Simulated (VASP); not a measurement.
**Driving VASP from ASE on CdGeAs2**

Do ASE scripts that read CdGeAs2 from different structure formats give one answer, and do several routes find one equilibrium volume? All runs use PBEsol. Left out of this account: 1 further run (fields: a reference on another mesh). The start is a computed cell from the Materials Project.

Main program and level: VASP 6.6.1; PBEsol; plane waves and PAW (Cd, Ge_d, As).

### Step 1. The starting structure

It takes space group I-42d (No. 122, tetragonal). The conventional cell has a = 5.978 Å, b = 5.978 Å, c = 11.329 Å, α = 90.00°, β = 90.00°, γ = 90.00°. Cd has 4 As at 2.65 Å nearest. Nearest to Ge lie 4 As at 2.45 Å. Nearest to As lie 2 Ge at 2.45 Å and 2 Cd at 2.65 Å. Farther neighbours are not listed.

Coordinates:

```cif
data_structure
_symmetry_space_group_name_H-M 'I-42d'
_symmetry_Int_Tables_number 122
_cell_length_a 5.9777
_cell_length_b 5.9777
_cell_length_c 11.3286
_cell_angle_alpha 90.000
_cell_angle_beta 90.000
_cell_angle_gamma 90.000
_cell_volume 404.81
loop_
_atom_site_label
_atom_site_type_symbol
_atom_site_symmetry_multiplicity
_atom_site_Wyckoff_symbol
_atom_site_fract_x
_atom_site_fract_y
_atom_site_fract_z
_atom_site_occupancy
Cd1 Cd 4 b 0.50000 0.00000 0.25000 1
Ge1 Ge 4 a 0.00000 0.00000 0.00000 1
As1 As 8 d 0.22122 0.75000 0.12500 1
```

### Step 2. Total energy, forces and stress (PBEsol, through ASE)

A single point through ASE, with the structure typed into the script.

The input, run.py:

```python
import numpy as np
from ase.calculators.vasp import Vasp
from ase import Atoms
from ase.dft.bandgap import bandgap

atoms = Atoms(['Cd', 'Cd', 'Ge', 'Ge', 'As', 'As', 'As', 'As'],
              cell=[[-2.98887456, 2.98887456, 5.66429668], [2.98887456, -2.98887456, 5.66429668], [2.98887456, 2.98887456, -5.66429668]],
              scaled_positions=[[0.25, 0.75, 0.5], [0.5, 0.5, 0.0], [0.0, 0.0, 0.0], [0.75, 0.25, 0.5], [0.875, 0.34621757, 0.97121757], [0.65378243, 0.625, 0.52878243], [0.375, 0.90378243, 0.02878243], [0.09621757, 0.125, 0.47121757]],
              pbc=True)

calc = Vasp(
    xc='pbesol',
    pp='PBE',
    prec='Accurate',
    encut=410,
    ediff=1e-06,
    nelm=100,
    ismear=-1,
    sigma=0.05,
    lreal=False,
    algo='Normal',
    nbands=44,
    lorbit=11,
    lwave=False,
    lcharg=False,
    kpar=8,
    isif=2,
    pp_version='64',
    setups={'Cd': '', 'Ge': '_d', 'As': ''},
    kpts=(7, 7, 7),
    gamma=True,
    txt='vasp.out',
)
atoms.calc = calc

print("energy (eV):", round(atoms.get_potential_energy(), 6))
print("Fermi level (eV):", round(calc.get_fermi_level(), 4))
print("forces (eV/A):")
print(np.round(atoms.get_forces(), 4))
print("stress (GPa, Voigt, tension positive):", np.round(atoms.get_stress() * 160.21766, 3))
gap, p1, p2 = bandgap(calc, direct=False)
print("gap on the mesh (eV):", round(gap, 4))
```

PAW data sets: Cd, Ge_d and As (PBE family, release 64).

The run is started by

```console
export ASE_VASP_COMMAND="mpirun -np 8 vasp_std"
python run.py
```

Output:

```text
energy (eV): -33.117402
Fermi level (eV): 2.8963
forces (eV/A):
[[ 0.      0.     -0.    ]
 [ 0.      0.      0.    ]
 [ 0.      0.     -0.    ]
 [ 0.      0.     -0.    ]
 [ 0.1658  0.     -0.    ]
 [ 0.     -0.1658 -0.    ]
 [-0.1658  0.     -0.    ]
 [ 0.      0.1658 -0.    ]]
stress (GPa, Voigt, tension positive): [ 0.793  0.793  0.73  -0.    -0.    -0.   ]
gap on the mesh (eV): 0.1552
```

Elapsed: 93 s, on 8 MPI ranks of AMD EPYC 7R43, shared host; peak memory 3.6 GiB.

The logs omit lines about the potential files and the build; timing stands in the text.

ASE turned this into the INCAR:

```
ENCUT = 410.000000
SIGMA = 0.050000
EDIFF = 1.00e-06
ALGO = Normal
GGA = PS
PREC = Accurate
ISIF = 2
ISMEAR = -1
KPAR = 8
LORBIT = 11
NBANDS = 44
NELM = 100
LCHARG = .FALSE.
LWAVE = .FALSE.
LREAL = .FALSE.
```

The KPOINTS that ASE wrote:

```
KPOINTS created by Atomic Simulation Environment
0
Gamma
7 7 7
0 0 0
```

VASP's own log, vasp.out:

```text
[banner, memory and clock lines left out]
running    8 mpi-ranks, on    1 nodes
 distrk:  each k-point on    1 cores,    8 groups
 distr:  one band on    1 cores,    1 groups

 POSCAR found type information on POSCAR CdGeAs
 POSCAR found :  3 types and       8 ions
|                                                                             |
|           W    W    AA    RRRRR   N    N  II  N    N   GGGG   !!!           |
|           W    W   A  A   R    R  NN   N  II  NN   N  G    G  !!!           |
|           W    W  A    A  R    R  N N  N  II  N N  N  G       !!!           |
|           W WW W  AAAAAA  RRRRR   N  N N  II  N  N N  G  GGG   !            |
|           WW  WW  A    A  R   R   N   NN  II  N   NN  G    G                |
|           W    W  A    A  R    R  N    N  II  N    N   GGGG   !!!           |
|                                                                             |
|     For optimal performance we recommend to set                             |
|       NCORE = 2 up to number-of-cores-per-socket                            |
|     NCORE specifies how many cores store one orbital (NPAR=cpu/NCORE).      |
|     This setting can greatly improve the performance of VASP for DFT.       |
|     The default, NCORE=1 might be grossly inefficient on modern             |
|     multi-core architectures or massively parallel machines. Do your        |
|     Unfortunately you need to use the default for GW and RPA                |
|     calculations (for HF NCORE is supported but not extensively tested      |
|     yet).                                                                   |
|                                                                             |

|                                                                             |
|               ----> ADVICE to this user running VASP <----                  |
|                                                                             |
|     You enforced a specific xc type in the INCAR file but a different       |
|     [... a line on the potential file left out ...]
|     I HOPE YOU KNOW WHAT YOU ARE DOING!                                     |
|                                                                             |

 LDA part: xc-table for (Slater+PW92), standard interpolation
 POSCAR, INCAR and KPOINTS ok, starting setup
 FFT: planning ... GRIDC
 FFT: planning ... GRID_SOFT
 FFT: planning ... GRID
 WAVECAR not read
 entering main loop
       N       E                     dE             d eps       ncg     rms          rms(c)
DAV:   1     0.631198532812E+03    0.63120E+03   -0.29240E+04  4440   0.233E+03
DAV:   2     0.630877042445E+02   -0.56811E+03   -0.55152E+03  3584   0.717E+02
DAV:   3    -0.288742333789E+02   -0.91962E+02   -0.90232E+02  4004   0.167E+02
DAV:   4    -0.340105266455E+02   -0.51363E+01   -0.51163E+01  4196   0.458E+01
DAV:   5    -0.341189282035E+02   -0.10840E+00   -0.10832E+00  4076   0.679E+00    0.835E+00
DAV:   6    -0.332265615509E+02    0.89237E+00   -0.19635E+00  4112   0.117E+01    0.648E+00
DAV:   7    -0.331287261194E+02    0.97835E-01   -0.77640E-01  4208   0.368E+00    0.274E+00
DAV:   8    -0.331192021938E+02    0.95239E-02   -0.10021E-01  4032   0.256E+00    0.535E-01
DAV:   9    -0.331180185661E+02    0.11836E-02   -0.16591E-02  4156   0.127E+00    0.116E-01
DAV:  10    -0.331177524332E+02    0.26613E-03   -0.19200E-03  3940   0.374E-01    0.471E-02
DAV:  11    -0.331178510569E+02   -0.98624E-04   -0.71273E-04  4260   0.143E-01    0.350E-02
DAV:  12    -0.331178245695E+02    0.26487E-04   -0.16646E-04  3512   0.960E-02    0.145E-02
DAV:  13    -0.331178288651E+02   -0.42955E-05   -0.97628E-06  3592   0.222E-02    0.783E-03
DAV:  14    -0.331178271754E+02    0.16897E-05   -0.63258E-06  3812   0.198E-02    0.760E-04
DAV:  15    -0.331178271819E+02   -0.65011E-08   -0.97317E-07  2188   0.452E-03
   1 F= -.33117827E+02 E0= -.33117402E+02  d E =-.850660E-03
```

From OUTCAR (step 2):

```text
ion  position               nearest neighbor table
   1  0.250  0.750  0.500-   7 2.65   6 2.65   8 2.65   5 2.65
   2  0.500  0.500  0.000-   6 2.65   5 2.65   7 2.65   8 2.65
   3  0.000  0.000  0.000-   5 2.45   6 2.45   7 2.45   8 2.45
   4  0.750  0.250  0.500-   5 2.45   6 2.45   7 2.45   8 2.45
   5  0.875  0.346  0.971-   3 2.45   4 2.45   1 2.65   2 2.65
   6  0.654  0.625  0.529-   3 2.45   4 2.45   1 2.65   2 2.65
   7  0.375  0.904  0.029-   3 2.45   4 2.45   2 2.65   1 2.65
   8  0.096  0.125  0.471-   3 2.45   4 2.45   2 2.65   1 2.65

  LATTYP: Found a body centered tetragonal cell.
 ALAT       =     5.9777491200
 C/A-ratio  =     1.8951269337

 Subroutine GETGRP returns: Found  8 space group operations
 (whereof  4 operations were pure point group operations)

The static configuration has the point symmetry S_4 .
 The point group associated with its full space group is D_2d.

 Found     40 irreducible k-points:

   k-points           NKPTS =     40   k-points in BZ     NKDIM =     40   number of bands    NBANDS=     44

   dimension x,y,z NGX =    48 NGY =   48 NGZ =   48
   dimension x,y,z NGXF=    96 NGYF=   96 NGZF=   96

   ENCUT  =  410.0 eV  30.13 Ry    5.49 a.u.  11.67 11.67 11.67*2*pi/ulx,y,z

   NELECT =      72.0000    total number of electrons

 k-points in reciprocal lattice and weights: KPOINTS created by Atomic Simulation Env
   0.00000000  0.00000000  0.00000000       0.003
   0.14285714  0.00000000 -0.00000000       0.023
   0.28571429  0.00000000  0.00000000       0.023
   0.42857143  0.00000000  0.00000000       0.023
   0.14285714  0.14285714 -0.00000000       0.023
   0.28571429  0.14285714 -0.00000000       0.047
   0.42857143  0.14285714  0.00000000       0.047
  -0.42857143  0.14285714  0.00000000       0.047
  -0.28571429  0.14285714 -0.00000000       0.047
[...]
-0.42857143  0.42857143  0.42857143       0.012
  -0.42857143 -0.42857143  0.42857143       0.006

 average (electrostatic) potential at core
       1 -38.5421       2 -38.5421       3 -76.3931       4 -76.3931       5 -51.3312
       6 -51.3312       7 -51.3312       8 -51.3312

 E-fermi :   2.8963

 k-point     1 :       0.0000    0.0000    0.0000
  band No.  band energies     occupation
    ...
     33       0.6900      2.00000
     34       2.5450      1.99822
     35       2.6863      1.97044
     36       2.6863      1.97044
     37       2.9005      0.95797
     38       4.0731      0.00000
     39       4.4915      0.00000
     40       5.6817      0.00000
     41       5.6817      0.00000
     42       6.1055      0.00000
    ...

 k-point     2 :       0.1429    0.0000   -0.0000
  band No.  band energies     occupation
    ...
     32       0.6611      2.00000
     33       0.7930      2.00000
     34       1.4156      2.00000
     35       2.4423      1.99977
     36       2.7453      1.90689
     37       3.6835      0.00000
     38       4.3936      0.00000
     39       4.8206      0.00000
     40       5.4400      0.00000
     41       5.7598      0.00000
    ...

 k-point     3 :       0.2857    0.0000    0.0000
  band No.  band energies     occupation
    ...
     32       0.1786      2.00000
     33       0.6775      2.00000
     34       1.2614      2.00000
     35       1.9508      2.00000
     36       2.4876      1.99944
     37       4.2938      0.00000
     38       4.7745      0.00000
     39       5.2974      0.00000
     40       5.5452      0.00000
     41       5.7021      0.00000
    ...

  Total       -1.0022888     -1.0022888     -0.9224522      0.0000000      0.0000000      0.0000000
  in kB       -7.9338152     -7.9338152     -7.3018529      0.0000000      0.0000000      0.0000000
  external PRESSURE =      -7.7231611 kB  Pullay stress =       0.0000000 kB

  energy-cutoff  :      410.00
  volume of cell :      202.41
      direct lattice vectors                 reciprocal lattice vectors
    -2.988874560  2.988874560  5.664296680     0.000000000  0.167287047  0.088272212
     2.988874560 -2.988874560  5.664296680     0.167287047  0.000000000  0.088272212
     2.988874560  2.988874560 -5.664296680     0.167287047  0.167287047  0.000000000

 POSITION                                       TOTAL-FORCE (eV/Angst)
 -----------------------------------------------------------------------------------
      2.98887     -0.00000      2.83215         0.000000      0.000000     -0.000000
      0.00000      0.00000      5.66430         0.000000      0.000000      0.000000
      0.00000      0.00000      0.00000         0.000000      0.000000     -0.000000
     -0.00000      2.98887      2.83215         0.000000      0.000000     -0.000000
      1.32238      4.48331      1.41607         0.165790      0.000000     -0.000000
      1.49444      1.66649      4.24822         0.000000     -0.165790     -0.000000
      1.66649     -1.49444      7.08037        -0.165790      0.000000     -0.000000
      1.49444      1.32238     -1.41607         0.000000      0.165790     -0.000000
 -----------------------------------------------------------------------------------
    total drift:                               -0.000009     -0.000009     -0.000003

  FREE ENERGIE OF THE ION-ELECTRON SYSTEM (eV)
  ---------------------------------------------------
  free  energy   TOTEN  =       -33.1178271819 eV

  energy  without entropy=      -33.1169765218  energy(sigma->0) =      -33.11740185

 total charge
# of ion       s       p       d       tot
------------------------------------------
    1        0.495   0.351   9.506  10.352
    2        0.495   0.351   9.506  10.352
    3        1.129   1.150  10.056  12.336
    4        1.129   1.150  10.056  12.336
    5        1.235   1.517   0.031   2.783
    6        1.235   1.517   0.031   2.783
    7        1.235   1.517   0.031   2.783
    8        1.235   1.517   0.031   2.783
--------------------------------------------------
tot          8.187   9.070  39.248  56.506

[... 3 further parts left out ...]
```

The gap is read on the k-mesh alone, so it is an upper bound where the band edges lie off the mesh. The PAW data sets were made with PBE, which is usual practice but a small mismatch for other functionals.

This step gave:

```
SCF cycles                     : 15
electrons                      : 72
bands                          : 44
irreducible k-points           : 40
symmetry operations            : 8
free energy (TOTEN)            : -33.12 eV
energy at zero smearing        : -33.12 eV
Fermi energy                   : 2.896 eV
pressure                       : -0.7723 GPa
metallic                       : no
valence top at k               : 0.1429, 0, 0
conduction bottom at k         : 0, 0, 0
least direct gap at k          : 0, 0, 0
gap on the k-mesh              : 0.1552 eV
least direct gap on the k-mesh : 0.2142 eV
```

Force by atom:

```
atom  x (eV/Å)  y (eV/Å)  z (eV/Å)   size
 Cd1     0.000     0.000     0.000  0.000
 Cd2     0.000     0.000     0.000  0.000
 Ge3     0.000     0.000     0.000  0.000
 Ge4     0.000     0.000     0.000  0.000
 As5     0.166     0.000     0.000  0.166
 As6     0.000    -0.166     0.000  0.166
 As7    -0.166     0.000     0.000  0.166
 As8     0.000     0.166     0.000  0.166
```

The pressure is -0.77 GPa and the largest force 0.166 eV/Å, so the cell is not at a minimum at these settings.

(Continued in part 2 of 4.)

[Lines on the potential files, build, host, timing and source positions are cut from VASP's logs without a mark.]

[Logs are printed without paths, hosts, clocks, repeated set-up lines and the standing remarks that a program may print on its own settings, such as how far it seeks lower states.]

[Hosts, paths, dates, database ids (printed as entryN), source tags and the programs' standing remarks are cut or masked in the printed files.]

[A measured line is paired with the nearest computed mode of its activity, which favours agreement.]

[In band tables of VASP the shares of atoms and orbitals are scaled to a sum of 1 inside the atoms' spheres.]
